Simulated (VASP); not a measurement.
# YHg in VASP: notebook

YHg is run at these levels: r2SCAN; tasks: single point.

Program: VASP 6.6.1. These are calculated values, not measurements. Logs are shortened: lines on timing, memory, paths and dates and some standing lists are left out, and cuts for length are marked.

### 1 The cell of the first run

It takes space group Pm-3m (No. 221, cubic). The conventional cell has a = 3.680 Å, b = 3.680 Å, c = 3.680 Å, α = 90.00°, β = 90.00°, γ = 90.00°. Y (site symmetry m-3m) has 8 Hg at 3.19 Å and 6 Y at 3.68 Å within 4.2 Å. Hg (site symmetry m-3m) has 8 Y at 3.19 Å and 6 Hg at 3.68 Å within 4.2 Å.

### 2 Single point, r2SCAN

POSCAR reads:

```
YHg
1.0
    3.6800000000      0.0000000000      0.0000000000
    0.0000000000      3.6800000000      0.0000000000
    0.0000000000      0.0000000000      3.6800000000
Y Hg
1 1
Direct
    0.5000000000      0.5000000000      0.5000000000
    0.0000000000      0.0000000000      0.0000000000
```

INCAR.step1 reads:

```
SYSTEM = YHg
ALGO = Normal ; EDIFF = 1E-4
ENCUT = 520 ; GGA = PE
ISMEAR = -1 ; LASPH = .TRUE.
LCHARG = .FALSE. ; LREAL = .FALSE.
LWAVE = .TRUE. ; NBANDS = 18
NELM = 60 ; PREC = Accurate
SIGMA = 0.05
```

INCAR.step2 reads:

```
SYSTEM = YHg
ALGO = Normal ; EDIFF = 1E-7
ENCUT = 520 ; ISIF = 2
ISMEAR = -1 ; ISTART = 1
LASPH = .TRUE. ; LCHARG = .FALSE.
LMIXTAU = .TRUE. ; LREAL = .FALSE.
LWAVE = .FALSE. ; METAGGA = R2SCAN
NBANDS = 18 ; NELM = 60
PREC = Accurate ; SIGMA = 0.05
```

KPOINTS reads:

```
k-points
0
G
  6 6 6
  0 0 0
```

Potentials or basis: VASP PAW PBE potentials, release 64 (Y_sv, Hg).

Command:

```console
> cat potpaw_PBE.64/Y_sv/POTCAR potpaw_PBE.64/Hg/POTCAR > POTCAR
> cp INCAR.step1 INCAR
> mpirun -np 1 vasp_std > vasp.out
> cp INCAR.step2 INCAR
> mpirun -np 1 vasp_std > vasp.out
```

OUTCAR:

```text
SYSTEM = YHg
   EDIFF = 1E-7
   ENCUT = 520
   ISIF = 2
   ISMEAR = -1
   ISTART = 1
   LASPH = .TRUE.
   LREAL = .FALSE.
   METAGGA = R2SCAN
   NELM = 60
   PREC = Accurate

 ion  position               nearest neighbor table
   1  0.500  0.500  0.500-   2 3.19   2 3.19   2 3.19   2 3.19   2 3.19   2 3.19   2 3.19   2 3.19

   2  0.000  0.000  0.000-   1 3.19   1 3.19   1 3.19   1 3.19   1 3.19   1 3.19   1 3.19   1 3.19

  LATTYP: Found a simple cubic cell.
 ALAT       =     3.6800000000

  Lattice vectors:

 A1 = (   3.6800000000,   0.0000000000,   0.0000000000)
 A2 = (   0.0000000000,   3.6800000000,   0.0000000000)
 A3 = (   0.0000000000,   0.0000000000,   3.6800000000)

Analysis of symmetry for initial positions (statically):
=====================================================================
 Subroutine PRICEL returns:
 Original cell was already a primitive cell.

 Routine SETGRP: Setting up the symmetry group for a
 simple cubic supercell.

 Subroutine GETGRP returns: Found 48 space group operations
 (whereof 48 operations were pure point group operations)
 out of a pool of 48 trial point group operations.

The static configuration has the point symmetry O_h .

Analysis of symmetry for dynamics (positions and initial velocities):
=====================================================================
 Subroutine PRICEL returns:
 Original cell was already a primitive cell.

 Routine SETGRP: Setting up the symmetry group for a
 simple cubic supercell.

 Subroutine GETGRP returns: Found 48 space group operations
 (whereof 48 operations were pure point group operations)
 out of a pool of 48 trial point group operations.

The dynamic configuration has the point symmetry O_h .

 Subroutine INISYM returns: Found 48 space group operations
 (whereof 48 operations are pure point group operations),
 and found     1 'primitive' translations

----------------------------------------------------------------------------------------

                                     Primitive cell

  volume of cell :      49.8360

  direct lattice vectors                    reciprocal lattice vectors
     3.680000000  0.000000000  0.000000000     0.271739130  0.000000000  0.000000000
     0.000000000  3.680000000  0.000000000     0.000000000  0.271739130  0.000000000
     0.000000000  0.000000000  3.680000000     0.000000000  0.000000000  0.271739130

  length of vectors
     3.680000000  3.680000000  3.680000000     0.271739130  0.271739130  0.271739130

  position of ions in fractional coordinates (direct lattice)
     0.500000000  0.500000000  0.500000000
[... 72 lines left out ...]
   NELM   =     60;   NELMIN=  2; NELMDL=  0     # of ELM steps
   EDIFF  = 0.1E-06   stopping-criterion for ELM
   LREAL  =      F    real-space projection
   EDIFFG = 0.1E-05   stopping-criterion for IOM
   NSW    =      0    number of steps for IOM
   IBRION =     -1    ionic relax: 0-MD 1-quasi-New 2-CG
   NFREE  =      0    steps in history (QN), initial steepest desc. (CG)
   ISIF   =      2    stress and relaxation
   ISYM   =      2    0-nonsym 1-usesym 2-fastsym
   POTIM  = 0.5000    time-step for ionic-motion
   TEBEG  =    0.0;   TEEND  =   0.0 temperature during run
   PSTRESS=    0.0 pullay stress
   NELECT =      23.0000    total number of electrons
   NUPDOWN=      -1.0000    fix difference up-down
   EMIN   =  10.00;   EMAX   =-10.00  energy-range for DOS
   EFERMI =   0.00;   METHOD = LEGACY
   ISMEAR =    -1;   SIGMA  =   0.05  broadening in eV -4-tet -1-fermi 0-gaus
   EFERMI_NEDOS =   21; number of points for ismear=-14 and -15
   IALGO  =     38    algorithm
   IMIX   =      4    mixing-type and parameters
     AMIX     =   0.40;   BMIX     =  1.00
     AMIX_MAG =   1.60;   BMIX_MAG =  1.00
  volume/ion in A,a.u.               =      24.92       168.16
  Fermi-wavevector in a.u.,A,eV,Ry     =   1.265133  2.390755 21.776972  1.600562
  Thomas-Fermi vector in A             =   2.398402
   LORBIT       =      0    0 simple, 1 ext, 2 COOP (PROOUT), +10 PAW based schemes
   METAGGA = R2SCAN    functional components
   LHFCALC =     F    Hartree Fock is set to
   AEXX    =    0.0000 exact exchange contribution
   IVDW    =     0    specifies the selected vdW correction
   LEPSILON=     F    determine dielectric tensor
   LRPA    =     F    only Hartree local field effects (RPA)
 non-spin polarized calculation
  energy-cutoff  :      520.00
  volume of cell :       49.84
 maximum number of plane-waves:      1376
 NGX is ok and might be reduce to    28
   NGX = 13   NGY = 13   NGZ = 13

 number of electron      23.0000002 magnetization

 Free energy of the ion-electron system (eV)
  ---------------------------------------------------
  ext. energy  EPLUGINS =         0.00000000
  ---------------------------------------------------
  free energy    TOTEN  =       -70.86419042 eV

  energy without entropy =      -70.84649854  energy(sigma->0) =      -70.85534448

 E-fermi :   4.2346     XC(G=0): -11.3940

 val. band max:        4.1648580430   @ k =   0.1667   0.1667   0.0000
 cond. band min:       4.2681614516   @ k =   0.1667   0.1667   0.0000
 fundamental gap:      0.1033034086
 Fermi energy:         4.2345965778

 k-point     1 :       0.0000    0.0000    0.0000
  band No.  band energies     occupation
      1     -40.7278      2.00000
      2     -19.9453      2.00000
      3     -19.9453      2.00000
      4     -19.9453      2.00000
      5      -4.3792      2.00000
      6      -4.1511      2.00000
[... 397 lines left out ...]
      5      -3.8765      2.00000
      6      -3.8765      2.00000
[... 10 lines left out ...]
     17       9.7993      0.00000
     18       9.7993      0.00000

------------------------ aborting loop because EDIFF is reached ----------------------------------------

  FORCE on cell =-STRESS in cart. coord.  units (eV):
  Direction    XX          YY          ZZ          XY          YZ          ZX
  --------------------------------------------------------------------------------------
  -------------------------------------------------------------------------------------
  Total        0.4825021      0.4825021      0.4825021      0.0000000      0.0000000     -0.0000000
  in kB       15.5119493     15.5119493     15.5119493      0.0000000      0.0000000     -0.0000000
  external PRESSURE =      15.5119493 kB  Pullay stress =       0.0000000 kB

 VOLUME and BASIS-vectors are now :
 -----------------------------------------------------------------------------
  energy-cutoff  :      520.00
  volume of cell :       49.84
      direct lattice vectors                 reciprocal lattice vectors
     3.680000000  0.000000000  0.000000000     0.271739130  0.000000000  0.000000000
     0.000000000  3.680000000  0.000000000     0.000000000  0.271739130  0.000000000
     0.000000000  0.000000000  3.680000000     0.000000000  0.000000000  0.271739130

 POSITION                                       TOTAL-FORCE (eV/Angst)
 -----------------------------------------------------------------------------------
      1.84000      1.84000      1.84000         0.000000      0.000000      0.000000
      0.00000      0.00000      0.00000         0.000000      0.000000      0.000000
 -----------------------------------------------------------------------------------
    total drift:                               -0.000000      0.000000      0.000000

  FREE ENERGIE OF THE ION-ELECTRON SYSTEM (eV)
  ---------------------------------------------------
  free  energy   TOTEN  =       -70.8641904173 eV

  energy  without entropy=      -70.8464985363  energy(sigma->0) =      -70.85534448
```

OUTCAR.step1:

```text
SYSTEM = YHg
   EDIFF = 1E-4
   ENCUT = 520
   GGA = PE
   ISMEAR = -1
   LASPH = .TRUE.
   LREAL = .FALSE.
[... 634 lines left out ...]
      1.84000      1.84000      1.84000         0.000000      0.000000      0.000000
      0.00000      0.00000      0.00000         0.000000      0.000000      0.000000
 -----------------------------------------------------------------------------------
    total drift:                               -0.000000      0.000000      0.000000

  FREE ENERGIE OF THE ION-ELECTRON SYSTEM (eV)
  ---------------------------------------------------
  free  energy   TOTEN  =        -7.6628361722 eV

  energy  without entropy=       -7.6422487349  energy(sigma->0) =       -7.65254245
```

It took 39 s on 1 thread of Intel Xeon 6975P-C (Granite Rapids), shared host; peak memory 0.19 GiB.

What came out:

```
Free energy            : -70.8642 eV
Pressure               : 1.6 GPa
Band gap on the k mesh : zero (an odd number of electrons rules out a gap without spin polarisation)
```

Caveat: the PAW data sets were made with another functional, which shifts forces and pressure a little; spin-orbit coupling is left out, which moves the levels of the heavy elements.

### 3 Single point, r2SCAN

POSCAR, as its differences from that of step 2:

```diff
@@ -8,3 +8,3 @@
 Direct
-    0.5000000000      0.5000000000      0.5000000000
+    0.4864130435      0.5000000000      0.5000000000
     0.0000000000      0.0000000000      0.0000000000
```

INCAR.step1 reads:

```
SYSTEM = YHg
PREC = Accurate
ENCUT = 520
ISMEAR = -1
SIGMA = 0.05
LREAL = .FALSE.
LASPH = .TRUE.
NELM = 60
NBANDS = 18
GGA = PE
ALGO = Normal
EDIFF = 1E-4
LWAVE = .TRUE.
LCHARG = .FALSE.
```

INCAR.step2 reads:

```
SYSTEM = YHg
PREC = Accurate
ENCUT = 520
EDIFF = 1E-6
ISMEAR = -1
SIGMA = 0.05
LREAL = .FALSE.
LASPH = .TRUE.
NELM = 60
ALGO = Normal
ISIF = 2
LWAVE = .FALSE.
LCHARG = .FALSE.
METAGGA = R2SCAN
LMIXTAU = .TRUE.
NBANDS = 18
ISTART = 1
```

KPOINTS reads:

```
regular mesh
0
G
  6 6 6
  0 0 0
```

Potentials or basis: VASP PAW PBE potentials, release 64 (Y_sv, Hg).

Command:

```console
> cat potpaw_PBE.64/Y_sv/POTCAR potpaw_PBE.64/Hg/POTCAR > POTCAR
> cp INCAR.step1 INCAR
> mpirun -np 1 vasp_std > vasp.out
> cp INCAR.step2 INCAR
> mpirun -np 1 vasp_std > vasp.out
```

Run time: 58 s. Hardware: 1 thread of Intel Xeon 6975P-C (Granite Rapids), shared host; peak memory 0.2 GiB.

The run converged. Its results:

```
Free energy            : -70.8614 eV
Pressure               : 1.6 GPa
Largest force          : 0.111 eV/Å
Band gap on the k mesh : zero (an odd number of electrons rules out a gap without spin polarisation)
```

Forces on the atoms (eV/Å):
```
Y    0.111  0.000  0.000
Hg  -0.111  0.000  0.000
```

Levels at points of the mesh, in eV from the Fermi level:
| k point | band 9 | band 10 | band 11 | band 12 | band 13 | band 14 |
| --- | --- | --- | --- | --- | --- | --- |
| (0.00, 0.00, 0.00) | -7.75 | -7.75 | 0.26 | 0.27 | 3.94 | 3.94 |
| (0.50, 0.00, 0.00) | -7.69 | -5.52 | -3.92 | 0.06 | 1.03 | 1.03 |
| (0.00, 0.50, 0.00) | -7.69 | -5.51 | -3.92 | 0.06 | 1.03 | 1.03 |
| (0.50, 0.50, 0.00) | -7.33 | -4.96 | -0.89 | -0.89 | 0.59 | 2.95 |
| (0.00, 0.50, 0.50) | -7.33 | -4.97 | -0.89 | -0.89 | 0.59 | 2.95 |
| (0.50, 0.50, 0.50) | -7.31 | -2.38 | -2.29 | -2.29 | -2.10 | 5.01 |

Caveat: the PAW data sets were made with another functional, which shifts forces and pressure a little; spin-orbit coupling is left out, which moves the levels of the heavy elements.

### 4 Single point, r2SCAN

POSCAR, as its differences from that of step 3:

```diff
@@ -8,3 +8,3 @@
 Direct
-    0.4864130435      0.5000000000      0.5000000000
+    0.4932065217      0.5000000000      0.5000000000
     0.0000000000      0.0000000000      0.0000000000
```

INCAR.step1 reads:

```
  PREC = Accurate
  ENCUT = 520
  ISMEAR = -1
  SIGMA = 0.05
  LREAL = False
  LASPH = True
  NELM = 100
  NBANDS = 18
  GGA = PE
  ALGO = Normal
  EDIFF = 1E-4
  LWAVE = True
  LCHARG = False
```

INCAR.step2 reads:

```
  PREC = Accurate
  ENCUT = 520
  EDIFF = 1E-6
  ISMEAR = -1
  SIGMA = 0.05
  LREAL = False
  LASPH = True
  NELM = 100
  ALGO = Normal
  ISIF = 2
  LWAVE = False
  LCHARG = False
  METAGGA = R2SCAN
  LMIXTAU = True
  NBANDS = 18
  ISTART = 1
```

KPOINTS reads:

```
regular mesh
0
Gamma
  6 6 6
```

Command:

```console
> cat potpaw_PBE.64/Y_sv/POTCAR potpaw_PBE.64/Hg/POTCAR > POTCAR
> cp INCAR.step1 INCAR
> mpirun -np 1 vasp_std > vasp.out
> cp INCAR.step2 INCAR
> mpirun -np 1 vasp_std > vasp.out
```

It took 60 s on 1 thread of Intel Xeon 6975P-C (Granite Rapids), shared host; peak memory 0.2 GiB.

It converged, with:

```
Free energy            : -70.8635 eV
Pressure               : 1.6 GPa
Largest force          : 0.056 eV/Å
Band gap on the k mesh : zero (an odd number of electrons rules out a gap without spin polarisation)
```

Forces on the atoms (eV/Å):
```
Y    0.056  0.000  0.000
Hg  -0.056  0.000  0.000
```

Levels at points of the mesh, in eV from the Fermi level:
```
           k point  band 9  band 10  band 11  band 12  band 13  band 14
(0.00, 0.00, 0.00)   -7.75    -7.75     0.27     0.27     3.94     3.94
(0.50, 0.00, 0.00)   -7.69    -5.51    -3.92     0.05     1.03     1.03
(0.00, 0.50, 0.00)   -7.69    -5.51    -3.92     0.05     1.03     1.03
(0.50, 0.50, 0.00)   -7.33    -4.96    -0.89    -0.89     0.59     2.95
(0.00, 0.50, 0.50)   -7.33    -4.96    -0.89    -0.89     0.59     2.95
(0.50, 0.50, 0.50)   -7.31    -2.33    -2.29    -2.29    -2.16     5.01
```

Caveat: the PAW data sets were made with another functional, which shifts forces and pressure a little; spin-orbit coupling is left out, which moves the levels of the heavy elements.

### 5 Single point, r2SCAN

POSCAR, as its differences from that of step 4:

```diff
@@ -8,3 +8,3 @@
 Direct
-    0.4932065217      0.5000000000      0.5000000000
+    0.5067934783      0.5000000000      0.5000000000
     0.0000000000      0.0000000000      0.0000000000
```

INCAR.step1 reads:

```
ALGO     = Normal         # electronic algorithm
EDIFF    = 1E-4           # SCF threshold, eV
ENCUT    = 520            # plane-wave cutoff, eV
GGA      = PE             # functional
ISMEAR   = -1             # smearing method
LASPH    = True           # aspherical terms in the spheres
LCHARG   = False          # write CHGCAR
LREAL    = False          # projectors in reciprocal space
LWAVE    = True           # write WAVECAR
NBANDS   = 18             # bands
NELM     = 80             # most SCF steps
PREC     = Accurate       # precision mode
SIGMA    = 0.05           # smearing width, eV
```

INCAR.step2 reads:

```
ALGO     = Normal         # electronic algorithm
EDIFF    = 1E-6           # SCF threshold, eV
ENCUT    = 520            # plane-wave cutoff, eV
ISIF     = 2              # what is computed and relaxed
ISMEAR   = -1             # smearing method
ISTART   = 1            
LASPH    = True           # aspherical terms in the spheres
LCHARG   = False          # write CHGCAR
LMIXTAU  = True         
LREAL    = False          # projectors in reciprocal space
LWAVE    = False          # write WAVECAR
METAGGA  = R2SCAN         # meta-GGA
NBANDS   = 18             # bands
NELM     = 80             # most SCF steps
PREC     = Accurate       # precision mode
SIGMA    = 0.05           # smearing width, eV
```

KPOINTS reads:

```
k-points
0
Gamma
  6 6 6
```

Command:

```console
> cat potpaw_PBE.64/Y_sv/POTCAR potpaw_PBE.64/Hg/POTCAR > POTCAR
> cp INCAR.step1 INCAR
> mpirun -np 1 vasp_std > vasp.out
> cp INCAR.step2 INCAR
> mpirun -np 1 vasp_std > vasp.out
```

Wall time 61 s (1 thread of Intel Xeon 6975P-C (Granite Rapids), shared host); peak memory 0.21 GiB.

The run converged. Its results:

```yaml
Free_energy: -70.8635 eV
Pressure: 1.6 GPa
Largest_force: 0.056 eV/Å
Band_gap_on_the_k_mesh: zero (an odd number of electrons rules out a gap without spin polarisation)
```

Forces on the atoms (eV/Å):
```
Y   -0.056  0.000  0.000
Hg   0.056  0.000  0.000
```

Levels at points of the mesh, in eV from the Fermi level:
```csv
k point,band 9,band 10,band 11,band 12,band 13,band 14
"(0.00, 0.00, 0.00)",-7.75,-7.75,0.27,0.27,3.94,3.94
"(0.50, 0.00, 0.00)",-7.69,-5.51,-3.92,0.05,1.03,1.03
"(0.00, 0.50, 0.00)",-7.69,-5.51,-3.92,0.05,1.03,1.03
"(0.50, 0.50, 0.00)",-7.33,-4.96,-0.89,-0.89,0.59,2.95
"(0.00, 0.50, 0.50)",-7.33,-4.96,-0.89,-0.89,0.59,2.95
"(0.50, 0.50, 0.50)",-7.31,-2.33,-2.29,-2.29,-2.16,5.01
```

Caveat: the PAW data sets were made with another functional, which shifts forces and pressure a little; spin-orbit coupling is left out, which moves the levels of the heavy elements.

### 6 Single point, r2SCAN

POSCAR, as its differences from that of step 5:

```diff
@@ -8,3 +8,3 @@
 Direct
-    0.5067934783      0.5000000000      0.5000000000
+    0.5135869565      0.5000000000      0.5000000000
     0.0000000000      0.0000000000      0.0000000000
```

INCAR.step1 reads:

```
SYSTEM = YHg
  PREC = Accurate
  ENCUT = 520
  ISMEAR = -1
  SIGMA = 0.05
  LREAL = .FALSE.
  LASPH = .TRUE.
  NELM = 60
  NBANDS = 18
  GGA = PE
  ALGO = Normal
  EDIFF = 1E-4
  LWAVE = .TRUE.
  LCHARG = .FALSE.
```

INCAR.step2 reads:

```
SYSTEM = YHg
  PREC = Accurate
  ENCUT = 520
  EDIFF = 1E-6
  ISMEAR = -1
  SIGMA = 0.05
  LREAL = .FALSE.
  LASPH = .TRUE.
  NELM = 60
  ALGO = Normal
  ISIF = 2
  LWAVE = .FALSE.
  LCHARG = .FALSE.
  METAGGA = R2SCAN
  LMIXTAU = .TRUE.
  NBANDS = 18
  ISTART = 1
```

KPOINTS reads:

```
Automatic mesh
0
G
  6 6 6
  0 0 0
```

Potentials or basis: VASP PAW PBE potentials, release 64 (Y_sv, Hg).

Command:

```console
> cat potpaw_PBE.64/Y_sv/POTCAR potpaw_PBE.64/Hg/POTCAR > POTCAR
> cp INCAR.step1 INCAR
> mpirun -np 1 vasp_std > vasp.out
> cp INCAR.step2 INCAR
> mpirun -np 1 vasp_std > vasp.out
```

Wall time 60 s (1 thread of Intel Xeon 6975P-C (Granite Rapids), shared host); peak memory 0.2 GiB.

It converged, with:

- Free energy: -70.8614 eV
- Pressure: 1.6 GPa
- Largest force: 0.111 eV/Å
- Band gap on the k mesh: zero (an odd number of electrons rules out a gap without spin polarisation)

Forces in eV/Å, atoms in the order of the input:
```
Y   -0.111  0.000  0.000
Hg   0.111  0.000  0.000
```

Levels at points of the mesh, in eV from the Fermi level:
```csv
k point,band 9,band 10,band 11,band 12,band 13,band 14
"(0.00, 0.00, 0.00)",-7.75,-7.75,0.26,0.27,3.94,3.94
"(0.50, 0.00, 0.00)",-7.69,-5.52,-3.92,0.06,1.03,1.03
"(0.00, 0.50, 0.00)",-7.69,-5.51,-3.92,0.06,1.03,1.03
"(0.50, 0.50, 0.00)",-7.33,-4.96,-0.89,-0.89,0.59,2.95
"(0.00, 0.50, 0.50)",-7.33,-4.97,-0.89,-0.89,0.59,2.95
"(0.50, 0.50, 0.50)",-7.31,-2.38,-2.29,-2.29,-2.10,5.01
```

Caveat: the PAW data sets were made with another functional, which shifts forces and pressure a little; spin-orbit coupling is left out, which moves the levels of the heavy elements.

### 7 Overview

| cell | gap on the mesh (eV) | pressure (GPa) | largest force (eV/Å) |
| --- | --- | --- | --- |
| as given, atomic positions A | none | 1.6 | - |
| as given, atomic positions B | none | 1.6 | 0.11 |
| as given, atomic positions C | none | 1.6 | 0.06 |

Alike in all rows: task single point; level r2SCAN; potentials or basis VASP PAW PBE potentials, release 64 (Y_sv, Hg); no spin polarisation; k mesh 6 × 6 × 6; cutoff (eV) 520; smearing fermi-dirac 0.05 eV.

Caveats: the PAW data sets were made with another functional, which shifts forces and pressure a little; spin-orbit coupling is left out, which moves the levels of the heavy elements.

Total energies depend on the potentials used, so only differences within one code and one set of settings carry meaning.
